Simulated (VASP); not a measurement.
# CaHg (P1) in VASP: notebook

Runs on CaHg. Level: PBEsol. Tasks: single point.

Program: VASP 6.6.1. These are calculated values, not measurements. Logs are shortened: lines on timing, memory, paths and dates and some standing lists are left out, and cuts for length are marked.

## Step 1: The cell of the first run

The typed cell holds 2 atoms: a = 3.755 Å, b = 3.755 Å, c = 3.755 Å, α = 90.00°, β = 90.00°, γ = 90.00°.

## Step 2: Single point, PBEsol

Contents of INCAR:

```
ALGO     = Normal         # electronic algorithm
EDIFF    = 1E-6           # SCF threshold, eV
ENCUT    = 520            # plane-wave cutoff, eV
GGA      = PS             # functional
ISIF     = 2              # what is computed and relaxed
ISMEAR   = 1              # smearing method
LASPH    = True           # aspherical terms in the spheres
LCHARG   = False          # write CHGCAR
LREAL    = False          # projectors in reciprocal space
LWAVE    = False          # write WAVECAR
NBANDS   = 18             # bands
NELM     = 100            # most SCF steps
PREC     = Accurate       # precision mode
SIGMA    = 0.01           # smearing width, eV
```

Contents of KPOINTS:

```
k-points
0
Gamma
  3 3 3
```

Contents of POSCAR:

```
CaHg
1.0
    3.7546550000      0.0000000000      0.0000000000
    0.0000000000      3.7546550000      0.0000000000
    0.0000000000      0.0000000000      3.7546550000
Ca Hg
1 1
Direct
   -0.0030889612      0.0072524834     -0.0168781831
    0.5006171719      0.4985509633      0.5033722400
```

Potentials or basis: VASP PAW PBE potentials, release 64 (Ca_sv, Hg).

Started as:

```console
$ cat potpaw_PBE.64/Ca_sv/POTCAR potpaw_PBE.64/Hg/POTCAR > POTCAR
$ mpirun -np 1 vasp_std > vasp.out
```

OUTCAR:

```text
EDIFF = 1E-6
   ENCUT = 520
   GGA = PS
   ISIF = 2
   ISMEAR = 1
   LASPH = True
   LREAL = False
   NELM = 100
   PREC = Accurate

 ion  position               nearest neighbor table
   1  0.997  0.007  0.983-   2 3.18   2 3.20   2 3.22   2 3.24   2 3.27   2 3.29   2 3.31   2 3.32

   2  0.501  0.499  0.503-   1 3.18   1 3.20   1 3.22   1 3.24   1 3.27   1 3.29   1 3.31   1 3.32

  LATTYP: Found a simple cubic cell.
 ALAT       =     3.7546550000

  Lattice vectors:

 A1 = (   3.7546550000,   0.0000000000,   0.0000000000)
 A2 = (   0.0000000000,   3.7546550000,   0.0000000000)
 A3 = (   0.0000000000,   0.0000000000,   3.7546550000)

Analysis of symmetry for initial positions (statically):
=====================================================================
 Subroutine PRICEL returns:
 Original cell was already a primitive cell.

 Routine SETGRP: Setting up the symmetry group for a
 simple cubic supercell.

 Subroutine GETGRP returns: Found  1 space group operations
 (whereof  1 operations were pure point group operations)
 out of a pool of 48 trial point group operations.

The static configuration has the point symmetry C_1 .

Analysis of symmetry for dynamics (positions and initial velocities):
=====================================================================
 Subroutine PRICEL returns:
 Original cell was already a primitive cell.

 Routine SETGRP: Setting up the symmetry group for a
 simple cubic supercell.

 Subroutine GETGRP returns: Found  1 space group operations
 (whereof  1 operations were pure point group operations)
 out of a pool of 48 trial point group operations.

The dynamic configuration has the point symmetry C_1 .

 Subroutine INISYM returns: Found  1 space group operations
 (whereof  1 operations are pure point group operations),
 and found     1 'primitive' translations

----------------------------------------------------------------------------------------

                                     Primitive cell

  volume of cell :      52.9310

  direct lattice vectors                    reciprocal lattice vectors
     3.754655000  0.000000000  0.000000000     0.266336055  0.000000000  0.000000000
     0.000000000  3.754655000  0.000000000     0.000000000  0.266336055  0.000000000
     0.000000000  0.000000000  3.754655000     0.000000000  0.000000000  0.266336055

  length of vectors
     3.754655000  3.754655000  3.754655000     0.266336055  0.266336055  0.266336055

  position of ions in fractional coordinates (direct lattice)
     0.996911039  0.007252483  0.983121817
     0.500617172  0.498550963  0.503372240

  ion indices of the primitive-cell ions
   primitive index   ion index
                 1           1
                 2           2

----------------------------------------------------------------------------------------

 KPOINTS: k-points

Automatic generation of k-mesh.
 Grid dimensions read from file:
 generate k-points for:    3    3    3

 Generating k-lattice:

  Cartesian coordinates                     Fractional coordinates (reciprocal lattice)
     0.088778685  0.000000000  0.000000000     0.333333333  0.000000000  0.000000000
     0.000000000  0.088778685  0.000000000     0.000000000  0.333333333  0.000000000
     0.000000000  0.000000000  0.088778685     0.000000000  0.000000000  0.333333333

  Length of vectors
     0.088778685  0.088778685  0.088778685

  Shift w.r.t. Gamma in fractional coordinates (k-lattice)
     0.000000000  0.000000000  0.000000000

 Subroutine IBZKPT returns following result:
 ===========================================

 Found     14 irreducible k-points:

 Following reciprocal coordinates:
            Coordinates               Weight
  0.000000  0.000000  0.000000      1.000000
  0.333333  0.000000  0.000000      2.000000
  0.000000  0.333333  0.000000      2.000000
  0.000000  0.000000  0.333333      2.000000
  0.333333  0.333333  0.000000      2.000000
  0.000000  0.333333  0.333333      2.000000
  0.333333  0.000000  0.333333      2.000000
 -0.333333  0.333333  0.000000      2.000000
 -0.333333  0.000000  0.333333      2.000000
  0.000000 -0.333333  0.333333      2.000000
  0.333333  0.333333  0.333333      2.000000
 -0.333333  0.333333  0.333333      2.000000
 -0.333333 -0.333333  0.333333      2.000000
  0.333333 -0.333333  0.333333      2.000000
   k-points           NKPTS =     14   k-points in BZ     NKDIM =     14   number of bands    NBANDS=     18
   number of dos      NEDOS =    301   number of ions     NIONS =      2
   total plane-waves  NPLWV =  21952
   dimension x,y,z NGX =    28 NGY =   28 NGZ =   28
   dimension x,y,z NGXF=    56 NGYF=   56 NGZF=   56
   ions per type =               1   1
   NGX,Y,Z   is equivalent  to a cutoff of  12.40, 12.40, 12.40 a.u.
   NGXF,Y,Z  is equivalent  to a cutoff of  24.80, 24.80, 24.80 a.u.
 SYSTEM =  unknown system
   PREC   = accura    normal or accurate (medium, high low for compatibility)
   ISTART =      0    job   : 0-new  1-cont  2-samecut
   ICHARG =      2    charge: 1-file 2-atom 10-const
   ISPIN  =      1    spin polarized calculation?
   LNONCOLLINEAR =      F non collinear calculations
   LSORBIT =      F    spin-orbit coupling
   LASPH  =      T    aspherical Exc in radial PAW
   ENCUT  =  520.0 eV  38.22 Ry    6.18 a.u.   6.98  6.98  6.98*2*pi/ulx,y,z
   NELM   =    100;   NELMIN=  2; NELMDL= -5     # of ELM steps
   EDIFF  = 0.1E-05   stopping-criterion for ELM
   LREAL  =      F    real-space projection
[... 7 lines left out ...]
   TEBEG  =    0.0;   TEEND  =   0.0 temperature during run
   PSTRESS=    0.0 pullay stress
   NELECT =      22.0000    total number of electrons
   NUPDOWN=      -1.0000    fix difference up-down
   EMIN   =  10.00;   EMAX   =-10.00  energy-range for DOS
   EFERMI =   0.00;   METHOD = LEGACY
   ISMEAR =     1;   SIGMA  =   0.01  broadening in eV -4-tet -1-fermi 0-gaus
   EFERMI_NEDOS =   21; number of points for ismear=-14 and -15
   IALGO  =     38    algorithm
   IMIX   =      4    mixing-type and parameters
     AMIX     =   0.40;   BMIX     =  1.00
     AMIX_MAG =   1.60;   BMIX_MAG =  1.00
  volume/ion in A,a.u.               =      26.47       178.60
  Fermi-wavevector in a.u.,A,eV,Ry     =   1.221741  2.308755 20.308739  1.492650
  Thomas-Fermi vector in A             =   2.356912
   LORBIT       =      0    0 simple, 1 ext, 2 COOP (PROOUT), +10 PAW based schemes
   GGA     = PS    functional components
   LHFCALC =     F    Hartree Fock is set to
   AEXX    =    0.0000 exact exchange contribution
   IVDW    =     0    specifies the selected vdW correction
   LEPSILON=     F    determine dielectric tensor
   LRPA    =     F    only Hartree local field effects (RPA)
 non-spin polarized calculation
 Methfessel and Paxton  Order N= 1 SIGMA  =   0.01
  energy-cutoff  :      520.00
  volume of cell :       52.93
 maximum number of plane-waves:      1436
   NGX = 13   NGY = 13   NGZ = 13

 number of electron      22.0000003 magnetization

 Free energy of the ion-electron system (eV)
  ---------------------------------------------------
  ext. energy  EPLUGINS =         0.00000000
  ---------------------------------------------------
  free energy    TOTEN  =        -3.26552544 eV

  energy without entropy =       -3.26383893  energy(sigma->0) =       -3.26496327

 E-fermi :   3.1941     XC(G=0):  -9.9177

 val. band max:        3.1934658710   @ k =   0.3333  -0.3333   0.3333
 cond. band min:       3.1941647259   @ k =   0.3333  -0.3333   0.3333
 fundamental gap:      0.0006988549
 Fermi energy:         3.1940731712

 k-point     1 :       0.0000    0.0000    0.0000
  band No.  band energies     occupation
      1     -37.7341      2.00000
      2     -18.8005      2.00000
      3     -18.7969      2.00000
      4     -18.7947      2.00000
      5      -4.3530      2.00000
      6      -4.3455      2.00000
[... 10 lines left out ...]
     17       7.7851      0.00000
     18       7.7939      0.00000

 k-point     2 :       0.3333    0.0000    0.0000
  band No.  band energies     occupation
      1     -37.7272      2.00000
      2     -18.9015      2.00000
      3     -18.7934      2.00000
      4     -18.7881      2.00000
      5      -4.2795      2.00000
      6      -4.1406      2.00000
[... 10 lines left out ...]
     17      10.9954      0.00000
     18      11.0261      0.00000

 k-point     3 :       0.0000    0.3333    0.0000
  band No.  band energies     occupation
      1     -37.7272      2.00000
      2     -18.9014      2.00000
      3     -18.7923      2.00000
      4     -18.7893      2.00000
      5      -4.2807      2.00000
      6      -4.1403      2.00000
[... 10 lines left out ...]
     17      10.9983      0.00000
     18      11.0238      0.00000

 k-point     4 :       0.0000    0.0000    0.3333
  band No.  band energies     occupation
      1     -37.7272      2.00000
      2     -18.9039      2.00000
      3     -18.7899      2.00000
      4     -18.7890      2.00000
      5      -4.2850      2.00000
      6      -4.1403      2.00000
[... 165 lines left out ...]
      4     -18.8719      2.00000
      5      -4.1790      2.00000
      6      -4.1079      2.00000
[... 10 lines left out ...]
     17       9.5785      0.00000
     18       9.5832      0.00000

 k-point    13 :      -0.3333   -0.3333    0.3333
  band No.  band energies     occupation
      1     -37.7143      2.00000
      2     -18.8778      2.00000
      3     -18.8753      2.00000
      4     -18.8720      2.00000
      5      -4.1767      2.00000
      6      -4.1120      2.00000
[... 10 lines left out ...]
     17       9.5780      0.00000
     18       9.5808      0.00000

 k-point    14 :       0.3333   -0.3333    0.3333
  band No.  band energies     occupation
      1     -37.7143      2.00000
      2     -18.8775      2.00000
      3     -18.8743      2.00000
      4     -18.8733      2.00000
      5      -4.1751      2.00000
      6      -4.1124      2.00000
[... 10 lines left out ...]
     17       9.5771      0.00000
     18       9.5795      0.00000

------------------------ aborting loop because EDIFF is reached ----------------------------------------

  FORCE on cell =-STRESS in cart. coord.  units (eV):
  Direction    XX          YY          ZZ          XY          YZ          ZX
  --------------------------------------------------------------------------------------
  -------------------------------------------------------------------------------------
  Total        0.1199833      0.1427086      0.1596374      0.0009421     -0.0064164      0.0017462
  in kB        3.6317960      4.3196700      4.8320908      0.0285180     -0.1942201      0.0528556
  external PRESSURE =       4.2611856 kB  Pullay stress =       0.0000000 kB

 VOLUME and BASIS-vectors are now :
 -----------------------------------------------------------------------------
  energy-cutoff  :      520.00
  volume of cell :       52.93
      direct lattice vectors                 reciprocal lattice vectors
     3.754655000  0.000000000  0.000000000     0.266336055  0.000000000  0.000000000
     0.000000000  3.754655000  0.000000000     0.000000000  0.266336055  0.000000000
     0.000000000  0.000000000  3.754655000     0.000000000  0.000000000  0.266336055

 POSITION                                       TOTAL-FORCE (eV/Angst)
 -----------------------------------------------------------------------------------
      3.74306      0.02723      3.69128         0.023416     -0.055409      0.132744
      1.87964      1.87189      1.88999        -0.023416      0.055409     -0.132744
 -----------------------------------------------------------------------------------
    total drift:                               -0.000051      0.000131      0.000019

  FREE ENERGIE OF THE ION-ELECTRON SYSTEM (eV)
  ---------------------------------------------------
  free  energy   TOTEN  =        -3.2655254368 eV

  energy  without entropy=       -3.2638389252  energy(sigma->0) =       -3.26496327
```

Wall time 21 s (1 thread of Intel Xeon Platinum 8259CL at 2.50GHz (Skylake/Cascade Lake), shared host); peak memory 0.16 GiB.

What came out:

* Free energy: -3.2655 eV
* Pressure: 0.4 GPa
* Largest force: 0.146 eV/Å
* Band gap on the k mesh: zero (band 11 reaches 5.00 eV, above the bottom of band 12 at 3.19 eV)

Forces in eV/Å, atoms in the order of the input:
```
Ca   0.023 -0.055  0.133
Hg  -0.023  0.055 -0.133
```

Levels at points of the mesh, in eV from the Fermi level:
| k point | band 7 | band 8 | band 9 | band 10 | band 11 | band 12 | band 13 | band 14 | band 15 | band 16 |
| --- | --- | --- | --- | --- | --- | --- | --- | --- | --- | --- |
| (0.00, 0.00, 0.00) | -7.43 | -7.05 | -7.04 | -7.04 | 1.80 | 1.83 | 4.36 | 4.37 | 4.42 | 4.57 |

Caveat: the k points lie up to 0.56 Å⁻¹ apart; the PAW data sets were made with another functional, which shifts forces and pressure a little; spin-orbit coupling is left out, which moves the levels of the heavy elements.

[end of part 1 of 2]
